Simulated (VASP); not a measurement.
# LiHfSe2 (P3m1) in VASP: a series of runs, part 2 of 2

VASP 6.6.1. The steps go on from the part before.

### 3 Single point, PBEsol (Li replaced by K, lengths x 1.083, strained and moved within the space group)

Contents of INCAR:

```
SYSTEM = KHfSe2
PREC     = Accurate       ! precision mode
ENCUT    = 520            ! plane-wave cutoff, eV
EDIFF    = 1E-6           ! SCF threshold, eV
ISMEAR   = 0              ! smearing method
SIGMA    = 0.1            ! smearing width, eV
LREAL    = .False.        ! projectors in reciprocal space
LASPH    = .True.         ! aspherical terms in the spheres
NELM     = 100            ! most SCF steps
ALGO     = Normal         ! electronic algorithm
ISIF     = 2              ! what is computed and relaxed
LWAVE    = .False.        ! write WAVECAR
LCHARG   = .True.         ! write CHGCAR
GGA      = PS             ! functional
LELF     = .True.         ! ELF
LVHAR    = .True.       
NBANDS   = 24             ! bands
```

Contents of KPOINTS:

```
Automatic mesh
0
Gamma
  6 6 4
  0 0 0
```

Contents of POSCAR:

```
KHfSe2
1.0
    4.1826563161      0.0000000000      0.0000000000
   -2.0913281581      3.6222866250      0.0000000000
    0.0000000000      0.0000000000      7.4484283285
K Hf Se
1 1 2
Direct
    0.0000000000      0.0000000000      0.5000000000
    0.0000000000      0.0000000000      0.0000000000
    0.3333333300      0.6666666700      0.2483033900
    0.6666666700      0.3333333300      0.7516966100
```

Potentials or basis: VASP PAW PBE potentials, release 64 (K_sv, Hf_pv, Se).

The run is started by

```sh
$ cat potpaw_PBE.64/K_sv/POTCAR potpaw_PBE.64/Hf_pv/POTCAR potpaw_PBE.64/Se/POTCAR > POTCAR
$ mpirun -np 1 vasp_std > vasp.out
```

OUTCAR:

```text
SYSTEM = KHfSe2
   PREC = Accurate
   ENCUT = 520
   EDIFF = 1E-6
   ISMEAR = 0
   LREAL = .False.
   LASPH = .True.
   NELM = 100
   ISIF = 2
   GGA = PS

 ion  position               nearest neighbor table
   1  0.000  0.000  0.500-   3 3.06   4 3.06   3 3.06   4 3.06   4 3.06   3 3.06   2 3.72   2 3.72

   2  0.000  0.000  0.000-   3 3.04   4 3.04   3 3.04   4 3.04   4 3.04   3 3.04   1 3.72   1 3.72

   3  0.333  0.667  0.248-   2 3.04   2 3.04   2 3.04   1 3.06   1 3.06   1 3.06
   4  0.667  0.333  0.752-   2 3.04   2 3.04   2 3.04   1 3.06   1 3.06   1 3.06

  LATTYP: Found a hexagonal cell.
 ALAT       =     4.1826563161
 C/A-ratio  =     1.7807889928

  Lattice vectors:

 A1 = (   4.1826563161,   0.0000000000,   0.0000000000)
 A2 = (  -2.0913281581,   3.6222866250,   0.0000000000)
 A3 = (   0.0000000000,   0.0000000000,   7.4484283285)

Analysis of symmetry for initial positions (statically):
=====================================================================
 Subroutine PRICEL returns:
 Original cell was already a primitive cell.

 Routine SETGRP: Setting up the symmetry group for a
 hexagonal supercell.

 Subroutine GETGRP returns: Found 12 space group operations
 (whereof 12 operations were pure point group operations)
 out of a pool of 24 trial point group operations.

The static configuration has the point symmetry D_3d.

Analysis of symmetry for dynamics (positions and initial velocities):
=====================================================================
 Subroutine PRICEL returns:
 Original cell was already a primitive cell.

 Routine SETGRP: Setting up the symmetry group for a
 hexagonal supercell.

 Subroutine GETGRP returns: Found 12 space group operations
 (whereof 12 operations were pure point group operations)
 out of a pool of 24 trial point group operations.

[... 119 lines left out ...]
   EFERMI_NEDOS =   21; number of points for ismear=-14 and -15
   IALGO  =     38    algorithm
   IMIX   =      4    mixing-type and parameters
     AMIX     =   0.40;   BMIX     =  1.00
     AMIX_MAG =   1.60;   BMIX_MAG =  1.00
  volume/ion in A,a.u.               =      28.21       190.39
  Fermi-wavevector in a.u.,A,eV,Ry     =   1.064214  2.011072 15.409289  1.132551
  Thomas-Fermi vector in A             =   2.199725
   LORBIT       =      0    0 simple, 1 ext, 2 COOP (PROOUT), +10 PAW based schemes
   GGA     = PS    functional components
   LHFCALC =     F    Hartree Fock is set to
   AEXX    =    0.0000 exact exchange contribution
   IVDW    =     0    specifies the selected vdW correction
   LEPSILON=     F    determine dielectric tensor
   LRPA    =     F    only Hartree local field effects (RPA)
 non-spin polarized calculation
 Gauss-broadening in eV      SIGMA  =   0.10
  energy-cutoff  :      520.00
  volume of cell :      112.85
 maximum number of plane-waves:      3064
 NGX is ok and might be reduce to    32
   NGX = 15   NGY = 15   NGZ = 27

 number of electron      30.9999997 magnetization

 Free energy of the ion-electron system (eV)
  ---------------------------------------------------
  ext. energy  EPLUGINS =         0.00000000
  ---------------------------------------------------
  free energy    TOTEN  =       -22.49565357 eV

  energy without entropy =      -22.46963518  energy(sigma->0) =      -22.48264438

 E-fermi :   3.0845     XC(G=0):  -9.1850

 val. band max:        3.0631740043   @ k =   0.1667   0.0000   0.2500
 cond. band min:       3.1105906744   @ k =  -0.1667   0.5000   0.2500
 fundamental gap:      0.0474166701
 Fermi energy:         3.0845104407

 k-point     1 :       0.0000    0.0000    0.0000
  band No.  band energies     occupation
      1     -29.7189      2.00000
      2     -29.7189      2.00000
      3     -29.5753      2.00000
      4     -27.1952      2.00000
      5     -11.3574      2.00000
      6     -10.7749      2.00000
[... 637 lines left out ...]
     23       7.1841      0.00000
     24       8.4148      0.00000

------------------------ aborting loop because EDIFF is reached ----------------------------------------

  FORCE on cell =-STRESS in cart. coord.  units (eV):
  Direction    XX          YY          ZZ          XY          YZ          ZX
  --------------------------------------------------------------------------------------
  -------------------------------------------------------------------------------------
  Total       -6.7249352     -6.7249352     -5.7135634      0.0000000      0.0000000      0.0000000
  in kB      -95.4770628    -95.4770628    -81.1181431      0.0000000      0.0000000      0.0000000
  external PRESSURE =     -90.6907562 kB  Pullay stress =       0.0000000 kB

 VOLUME and BASIS-vectors are now :
 -----------------------------------------------------------------------------
  energy-cutoff  :      520.00
  volume of cell :      112.85
      direct lattice vectors                 reciprocal lattice vectors
     4.182656316  0.000000000  0.000000000     0.239082517  0.138034356  0.000000000
    -2.091328158  3.622286625  0.000000000     0.000000000  0.276068711  0.000000000
     0.000000000  0.000000000  7.448428329     0.000000000  0.000000000  0.134256511

 POSITION                                       TOTAL-FORCE (eV/Angst)
 -----------------------------------------------------------------------------------
      0.00000      0.00000      3.72421         0.000000      0.000000      0.000000
      0.00000      0.00000      0.00000         0.000000      0.000000      0.000000
     -0.00000      2.41486      1.84947         0.000000     -0.000000     -2.984886
      2.09133      1.20743      5.59896        -0.000000      0.000000      2.984886
 -----------------------------------------------------------------------------------
    total drift:                                0.000000     -0.000000      0.000000

  FREE ENERGIE OF THE ION-ELECTRON SYSTEM (eV)
  ---------------------------------------------------
  free  energy   TOTEN  =       -22.4956535697 eV

  energy  without entropy=      -22.4696351831  energy(sigma->0) =      -22.48264438
```

stdout:

```text
POSCAR found type information on POSCAR K HfSe
 POSCAR found :  3 types and       4 ions
 scaLAPACK will be used
 -----------------------------------------------------------------------------
|                                                                             |
|                                                                             |
|     You enforced a specific xc type in the INCAR file but a different       |
|     I HOPE YOU KNOW WHAT YOU ARE DOING!                                     |
|                                                                             |
 -----------------------------------------------------------------------------

 LDA part: xc-table for (Slater+PW92), standard interpolation
 POSCAR, INCAR and KPOINTS ok, starting setup
 FFT: planning ... GRIDC
 FFT: planning ... GRID_SOFT
 FFT: planning ... GRID
 WAVECAR not read
 entering main loop
```

Wall time 39 s (1 thread of AMD EPYC 9R45 (Zen 5), shared host); peak memory 0.23 GiB.

Results:

| Quantity | Value |
| --- | --- |
| Free energy | -22.4957 eV |
| Pressure | -9.1 GPa |
| Largest force | 2.985 eV/Å |
| Band gap on the k mesh | none (metal or under the smearing width) |

Forces in eV/Å, atoms in the order of the input:
```
K    0.000  0.000  0.000
Hf   0.000  0.000  0.000
Se   0.000  0.000 -2.985
Se   0.000  0.000  2.985
```

Stress tensor (GPa, compression positive):
```
-9.55  0.00  0.00
 0.00 -9.55  0.00
 0.00  0.00 -8.11
```

Levels at points of the mesh, in eV from the Fermi level:
```csv
k point,band 12,band 13,band 14,band 15,band 16,band 17,band 18,band 19
"(0.00, 0.00, 0.00)",-3.00,-2.17,-1.71,-1.71,-0.21,0.27,0.27,0.60
"(0.50, 0.00, 0.00)",-3.65,-3.14,-3.13,-2.46,-0.65,1.39,1.41,1.66
"(0.00, 0.00, 0.50)",-2.83,-2.83,-2.05,-2.05,0.12,0.33,0.33,2.00
"(0.50, 0.00, 0.50)",-3.31,-3.09,-2.99,-2.62,-0.49,1.40,1.42,1.83
```

Caveat: the PAW data sets were made with another functional, which shifts forces and pressure a little.

### 4 Single point, PBEsol (one atom moved)

Contents of INCAR:

```
PREC = Accurate
ENCUT = 520
EDIFF = 1E-7
ISMEAR = 0
SIGMA = 0.1
LREAL = F
LASPH = T
NELM = 100
ALGO = Fast
ISIF = 2
LWAVE = F
LCHARG = F
GGA = PS
NBANDS = 20
```

Contents of KPOINTS:

```
Automatic mesh
0
Gamma
  12 12 6
```

Contents of POSCAR:

```
LiHfSe2
1.0
    3.7059775173      0.0000000000      0.0000000000
   -1.8529887587      3.2094706758      0.0000000000
    0.0000000000      0.0000000000      6.5995639705
Li Hf Se
1 1 2
Direct
    0.0000000000      0.0000000000      0.5000000000
    0.0000000000      0.0000000000      0.0000000000
    0.3333333300      0.6666666700      0.3051253258
    0.6666666700      0.3333333300      0.7516966100
```

Potentials or basis: VASP PAW PBE potentials, release 64 (Li_sv, Hf_pv, Se).

The run is started by

```sh
$ cat potpaw_PBE.64/Li_sv/POTCAR potpaw_PBE.64/Hf_pv/POTCAR potpaw_PBE.64/Se/POTCAR > POTCAR
$ mpirun -np 1 vasp_std > vasp.out
```

It took 3.6 min on 1 thread of AMD EPYC 9R45 (Zen 5), shared host; peak memory 0.28 GiB.

Results (log left out):

| Item | Value |
| --- | --- |
| Free energy | -24.9636 eV |
| Largest force | 2.582 eV/Å |
| Band gap on the k mesh | none (metal or under the smearing width) |

Forces in eV/Å, atoms in the order of the input:
```
Li   0.000  0.000  0.155
Hf   0.000  0.000  1.751
Se   0.000  0.000 -2.582
Se   0.000  0.000  0.676
```

Levels at points of the mesh, in eV from the Fermi level:
```tsv
k point	band 8	band 9	band 10	band 11	band 12	band 13	band 14	band 15	band 16	band 17
(0.00, 0.00, 0.00)	-2.93	-2.93	-1.94	-1.02	-1.02	0.03	0.80	0.80	2.21	2.73
(0.50, 0.00, 0.00)	-4.90	-4.16	-3.83	-3.25	-2.45	-0.74	2.41	2.75	3.06	3.27
(0.00, 0.00, 0.50)	-4.22	-2.87	-2.87	-1.18	-1.18	0.54	0.72	0.72	3.15	3.15
(0.50, 0.00, 0.50)	-5.32	-4.16	-3.55	-2.67	-1.90	-1.02	2.37	2.70	2.71	2.76
```

Caveat: the cutoff is under 1.25 times the usual one of these potentials, so pressure, stress and relaxed cells hold a basis-set (Pulay) error; the PAW data sets were made with another functional, which shifts forces and pressure a little. The run has no spin-orbit coupling, so splittings on Hf are missing.

### 5 The runs side by side

| potentials or basis | cell | k mesh | gap on the mesh (eV) | largest force (eV/Å) |
| --- | --- | --- | --- | --- |
| VASP PAW PBE potentials, release 64 (Li_sv, Hf_pv, Se) | strained and moved within a subgroup | 12 × 12 × 6 | none | 1.83 |
| VASP PAW PBE potentials, release 64 (K_sv, Hf_pv, Se) | Li replaced by K, lengths x 1.083, strained and moved within the space group | 6 × 6 × 4 | none | 2.98 |
| VASP PAW PBE potentials, release 64 (Li_sv, Hf_pv, Se) | one atom moved | 12 × 12 × 6 | none | 2.58 |

Alike in all rows: task single point; level PBEsol; no spin polarisation; cutoff (eV) 520; smearing gaussian 0.1 eV.

Caveats: the PAW data sets were made with another functional, which shifts forces and pressure a little; the cutoff is under 1.25 times the usual one of these potentials, so pressure, stress and relaxed cells hold a basis-set (Pulay) error (some runs).

Total energies depend on the potentials used, so only differences within one code and one set of settings carry meaning.
